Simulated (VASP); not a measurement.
# PaRh3 (Pm-3m) in VASP: single point with PBEsol

Aim: the single point of PaRh3 with PBEsol.

Everything below comes from runs of VASP 6.6.1. Logs are shortened: lines on timing, memory, paths and dates and some standing lists are left out, and cuts for length are marked.

## 1. The cell of the first run

It takes space group Pm-3m (No. 221, cubic). Conventional cell: a = 4.037 Å, b = 4.037 Å, c = 4.037 Å, α = 90.00°, β = 90.00°, γ = 90.00°. Pa (site symmetry m-3m) has 12 Rh at 2.85 Å within 3.8 Å. Within 3.8 Å of Rh (site symmetry 4/mmm) lie 4 Pa at 2.85 Å and 8 Rh at 2.85 Å.

## 2. Single point, PBEsol

The input, INCAR:

```
  ALGO = Normal
  EDIFF = 1E-6
  ENCUT = 500
  GGA = PS
  GGA_COMPAT = F
  ISIF = 2
  ISMEAR = -1
  LASPH = T
  LCHARG = F
  LMAXMIX = 6
  LREAL = F
  LWAVE = F
  NBANDS = 37
  NELM = 200
  PREC = Accurate
  SIGMA = 0.15
```

The input, KPOINTS:

```
k-points
0
Gamma
  5 5 5
```

The input, POSCAR:

```
PaRh3
1.0
    4.0370000000      0.0000000000      0.0000000000
    0.0000000000      4.0370000000      0.0000000000
    0.0000000000      0.0000000000      4.0370000000
Pa Rh
1 3
Direct
    0.0000000000      0.0000000000      0.0000000000
    0.0000000000      0.5000000000      0.5000000000
    0.5000000000      0.0000000000      0.5000000000
    0.5000000000      0.5000000000      0.0000000000
```

Potentials or basis: VASP PAW PBE potentials, release 64 (Pa, Rh_pv).

The run is started by

```console
> cat potpaw_PBE.64/Pa/POTCAR potpaw_PBE.64/Rh_pv/POTCAR > POTCAR
> mpirun -np 1 vasp_std > vasp.out
```

OUTCAR:

```text
EDIFF = 1E-6
   ENCUT = 500
   GGA = PS
   ISIF = 2
   ISMEAR = -1
   LASPH = T
   LREAL = F
   NELM = 200
   PREC = Accurate

 ion  position               nearest neighbor table
   1  0.000  0.000  0.000-   2 2.85   3 2.85   4 2.85   2 2.85   3 2.85   2 2.85   4 2.85   2 2.85
                             3 2.85   4 2.85   3 2.85   4 2.85
   2  0.000  0.500  0.500-   1 2.85   3 2.85   4 2.85   1 2.85   4 2.85   1 2.85   3 2.85   1 2.85
                             3 2.85   4 2.85   4 2.85   3 2.85
   3  0.500  0.000  0.500-   1 2.85   2 2.85   4 2.85   1 2.85   4 2.85   2 2.85   4 2.85   4 2.85
                             1 2.85   2 2.85   1 2.85   2 2.85
   4  0.500  0.500  0.000-   1 2.85   2 2.85   3 2.85   2 2.85   3 2.85   1 2.85   3 2.85   3 2.85
                             1 2.85   2 2.85   2 2.85   1 2.85

  LATTYP: Found a simple cubic cell.
 ALAT       =     4.0370000000

  Lattice vectors:

 A1 = (   4.0370000000,   0.0000000000,   0.0000000000)
 A2 = (   0.0000000000,   4.0370000000,   0.0000000000)
 A3 = (   0.0000000000,   0.0000000000,   4.0370000000)

Analysis of symmetry for initial positions (statically):
=====================================================================
 Subroutine PRICEL returns:
 Original cell was already a primitive cell.

 Routine SETGRP: Setting up the symmetry group for a
 simple cubic supercell.

 Subroutine GETGRP returns: Found 48 space group operations
 (whereof 48 operations were pure point group operations)
 out of a pool of 48 trial point group operations.

The static configuration has the point symmetry O_h .

Analysis of symmetry for dynamics (positions and initial velocities):
=====================================================================
 Subroutine PRICEL returns:
 Original cell was already a primitive cell.

 Routine SETGRP: Setting up the symmetry group for a
 simple cubic supercell.

 Subroutine GETGRP returns: Found 48 space group operations
 (whereof 48 operations were pure point group operations)
 out of a pool of 48 trial point group operations.

The dynamic configuration has the point symmetry O_h .

 Subroutine INISYM returns: Found 48 space group operations
 (whereof 48 operations are pure point group operations),
 and found     1 'primitive' translations

----------------------------------------------------------------------------------------

                                     Primitive cell

  volume of cell :      65.7925

  direct lattice vectors                    reciprocal lattice vectors
     4.037000000  0.000000000  0.000000000     0.247708695  0.000000000  0.000000000
     0.000000000  4.037000000  0.000000000     0.000000000  0.247708695  0.000000000
     0.000000000  0.000000000  4.037000000     0.000000000  0.000000000  0.247708695

  length of vectors
     4.037000000  4.037000000  4.037000000     0.247708695  0.247708695  0.247708695

  position of ions in fractional coordinates (direct lattice)
     0.000000000  0.000000000  0.000000000
     0.000000000  0.500000000  0.500000000
     0.500000000  0.000000000  0.500000000
     0.500000000  0.500000000  0.000000000

  ion indices of the primitive-cell ions
   primitive index   ion index
                 1           1
                 2           2
                 3           3
                 4           4

----------------------------------------------------------------------------------------

 KPOINTS: k-points

Automatic generation of k-mesh.
 Grid dimensions read from file:
 generate k-points for:    5    5    5

 Generating k-lattice:

  Cartesian coordinates                     Fractional coordinates (reciprocal lattice)
     0.049541739  0.000000000  0.000000000     0.200000000  0.000000000  0.000000000
     0.000000000  0.049541739  0.000000000     0.000000000  0.200000000  0.000000000
     0.000000000  0.000000000  0.049541739     0.000000000  0.000000000  0.200000000

  Length of vectors
     0.049541739  0.049541739  0.049541739

  Shift w.r.t. Gamma in fractional coordinates (k-lattice)
     0.000000000  0.000000000  0.000000000

 Subroutine IBZKPT returns following result:
 ===========================================

 Found     10 irreducible k-points:

 Following reciprocal coordinates:
            Coordinates               Weight
  0.000000  0.000000  0.000000      1.000000
  0.200000  0.000000  0.000000      6.000000
  0.400000  0.000000  0.000000      6.000000
  0.200000  0.200000  0.000000     12.000000
  0.400000  0.200000  0.000000     24.000000
  0.400000  0.400000  0.000000     12.000000
  0.200000  0.200000  0.200000      8.000000
  0.400000  0.200000  0.200000     24.000000
  0.400000  0.400000  0.200000     24.000000
  0.400000  0.400000  0.400000      8.000000
   k-points           NKPTS =     10   k-points in BZ     NKDIM =     10   number of bands    NBANDS=     37
   number of dos      NEDOS =    301   number of ions     NIONS =      4
   total plane-waves  NPLWV =  27000
   dimension x,y,z NGX =    30 NGY =   30 NGZ =   30
   dimension x,y,z NGXF=    60 NGYF=   60 NGZF=   60
   ions per type =               1   3
   NGX,Y,Z   is equivalent  to a cutoff of  12.35, 12.35, 12.35 a.u.
   NGXF,Y,Z  is equivalent  to a cutoff of  24.71, 24.71, 24.71 a.u.
 SYSTEM =  unknown system
   PREC   = accura    normal or accurate (medium, high low for compatibility)
   ISTART =      0    job   : 0-new  1-cont  2-samecut
   ICHARG =      2    charge: 1-file 2-atom 10-const
   ISPIN  =      1    spin polarized calculation?
   LNONCOLLINEAR =      F non collinear calculations
   LSORBIT =      F    spin-orbit coupling
   LASPH  =      T    aspherical Exc in radial PAW
   ENCUT  =  500.0 eV  36.75 Ry    6.06 a.u.   7.36  7.36  7.36*2*pi/ulx,y,z
   NELM   =    200;   NELMIN=  2; NELMDL= -5     # of ELM steps
   EDIFF  = 0.1E-05   stopping-criterion for ELM
   LREAL  =      F    real-space projection
   EDIFFG = 0.1E-04   stopping-criterion for IOM
   NSW    =      0    number of steps for IOM
   IBRION =     -1    ionic relax: 0-MD 1-quasi-New 2-CG
   NFREE  =      0    steps in history (QN), initial steepest desc. (CG)
   ISIF   =      2    stress and relaxation
   ISYM   =      2    0-nonsym 1-usesym 2-fastsym
   POTIM  = 0.5000    time-step for ionic-motion
   TEBEG  =    0.0;   TEEND  =   0.0 temperature during run
   PSTRESS=    0.0 pullay stress
   NELECT =      58.0000    total number of electrons
   NUPDOWN=      -1.0000    fix difference up-down
   EMIN   =  10.00;   EMAX   =-10.00  energy-range for DOS
   EFERMI =   0.00;   METHOD = LEGACY
   ISMEAR =    -1;   SIGMA  =   0.15  broadening in eV -4-tet -1-fermi 0-gaus
   EFERMI_NEDOS =   21; number of points for ismear=-14 and -15
   IALGO  =     38    algorithm
   IMIX   =      4    mixing-type and parameters
     AMIX     =   0.40;   BMIX     =  1.00
     AMIX_MAG =   1.60;   BMIX_MAG =  1.00
  volume/ion in A,a.u.               =      16.45       111.00
  Fermi-wavevector in a.u.,A,eV,Ry     =   1.569732  2.966363 33.525537  2.464057
  Thomas-Fermi vector in A             =   2.671570
   LORBIT       =      0    0 simple, 1 ext, 2 COOP (PROOUT), +10 PAW based schemes
   GGA     = PS    functional components
   LHFCALC =     F    Hartree Fock is set to
   AEXX    =    0.0000 exact exchange contribution
   IVDW    =     0    specifies the selected vdW correction
   LEPSILON=     F    determine dielectric tensor
   LRPA    =     F    only Hartree local field effects (RPA)
 non-spin polarized calculation
  energy-cutoff  :      500.00
  volume of cell :       65.79
 maximum number of plane-waves:      1743
 NGX is ok and might be reduce to    30
   NGX = 15   NGY = 15   NGZ = 15

 number of electron      58.0000025 magnetization

 Free energy of the ion-electron system (eV)
  ---------------------------------------------------
  ext. energy  EPLUGINS =         0.00000000
  ---------------------------------------------------
  free energy    TOTEN  =       -38.22899390 eV

  energy without entropy =      -37.98110203  energy(sigma->0) =      -38.10504797

 E-fermi :  11.9179     XC(G=0): -13.4959

 val. band max:       11.9071654164   @ k =   0.4000   0.4000   0.2000
 cond. band min:      12.0526552761   @ k =   0.0000   0.0000   0.0000
 fundamental gap:      0.1454898597
 Fermi energy:        11.9179118449

 k-point     1 :       0.0000    0.0000    0.0000
  band No.  band energies     occupation
      1     -34.3794      2.00000
      2     -34.3794      2.00000
      3     -34.3794      2.00000
      4     -34.2569      2.00000
      5     -34.2569      2.00000
      6     -34.2569      2.00000
[... 29 lines left out ...]
     36      13.2350      0.00031
     37      16.2873      0.00000

 k-point     2 :       0.2000    0.0000    0.0000
  band No.  band energies     occupation
      1     -34.3652      2.00000
      2     -34.3652      2.00000
      3     -34.3649      2.00000
      4     -34.2615      2.00000
      5     -34.2615      2.00000
      6     -34.2581      2.00000
[... 29 lines left out ...]
     36      13.4288      0.00008
     37      14.8740      0.00000

 k-point     3 :       0.4000    0.0000    0.0000
  band No.  band energies     occupation
      1     -34.3346      2.00000
      2     -34.3346      2.00000
      3     -34.3345      2.00000
      4     -34.2758      2.00000
      5     -34.2758      2.00000
      6     -34.2602      2.00000
[... 29 lines left out ...]
     36      13.8421      0.00001
     37      14.0971      0.00000

 k-point     4 :       0.2000    0.2000    0.0000
  band No.  band energies     occupation
      1     -34.3829      2.00000
      2     -34.3512      2.00000
      3     -34.3299      2.00000
      4     -34.2834      2.00000
      5     -34.2646      2.00000
      6     -34.2352      2.00000
[... 29 lines left out ...]
     36      13.6074      0.00003
     37      14.6148      0.00000
[... 123 lines left out ...]
      1     -34.3862      2.00000
      2     -34.3460      2.00000
      3     -34.3447      2.00000
      4     -34.2626      2.00000
      5     -34.2276      2.00000
      6     -34.2190      2.00000
[... 29 lines left out ...]
     36      13.8437      0.00001
     37      13.8569      0.00000

 k-point     9 :       0.4000    0.4000    0.2000
  band No.  band energies     occupation
      1     -34.4083      2.00000
      2     -34.3615      2.00000
      3     -34.3510      2.00000
      4     -34.2810      2.00000
      5     -34.2209      2.00000
      6     -34.2147      2.00000
[... 29 lines left out ...]
     36      13.8866      0.00000
     37      14.0104      0.00000

 k-point    10 :       0.4000    0.4000    0.4000
  band No.  band energies     occupation
      1     -34.4039      2.00000
      2     -34.3934      2.00000
      3     -34.3934      2.00000
      4     -34.3389      2.00000
      5     -34.1744      2.00000
      6     -34.1744      2.00000
[... 29 lines left out ...]
     36      14.0354      0.00000
     37      14.8444      0.00000

------------------------ aborting loop because EDIFF is reached ----------------------------------------

  FORCE on cell =-STRESS in cart. coord.  units (eV):
  Direction    XX          YY          ZZ          XY          YZ          ZX
  --------------------------------------------------------------------------------------
  -------------------------------------------------------------------------------------
  Total       -2.2491265     -2.2491265     -2.2491265     -0.0000000     -0.0000000     -0.0000000
  in kB      -54.7706899    -54.7706899    -54.7706899     -0.0000000     -0.0000000     -0.0000000
  external PRESSURE =     -54.7706899 kB  Pullay stress =       0.0000000 kB

 VOLUME and BASIS-vectors are now :
 -----------------------------------------------------------------------------
  energy-cutoff  :      500.00
  volume of cell :       65.79
      direct lattice vectors                 reciprocal lattice vectors
     4.037000000  0.000000000  0.000000000     0.247708695  0.000000000  0.000000000
     0.000000000  4.037000000  0.000000000     0.000000000  0.247708695  0.000000000
     0.000000000  0.000000000  4.037000000     0.000000000  0.000000000  0.247708695

 POSITION                                       TOTAL-FORCE (eV/Angst)
 -----------------------------------------------------------------------------------
      0.00000      0.00000      0.00000         0.000000      0.000000      0.000000
      0.00000      2.01850      2.01850         0.000000      0.000000      0.000000
      2.01850      0.00000      2.01850         0.000000      0.000000      0.000000
      2.01850      2.01850      0.00000         0.000000      0.000000      0.000000
 -----------------------------------------------------------------------------------
    total drift:                                0.000000      0.000000     -0.000000

  FREE ENERGIE OF THE ION-ELECTRON SYSTEM (eV)
  ---------------------------------------------------
  free  energy   TOTEN  =       -38.2289939014 eV

  energy  without entropy=      -37.9811020332  energy(sigma->0) =      -38.10504797
```

Wall time 48 s (1 thread of AMD EPYC 7R43 (Zen 3), shared host); peak memory 0.15 GiB.

What came out:

```
Free energy            : -38.2290 eV
Pressure               : -5.5 GPa
Band gap on the k mesh : zero (bands 29 and 30 overlap by 1.40 eV)
```

Caveat: the cell stands under tension; the PAW data sets were made with another functional, which shifts forces and pressure a little; spin-orbit coupling is left out, which moves the levels of the heavy elements.
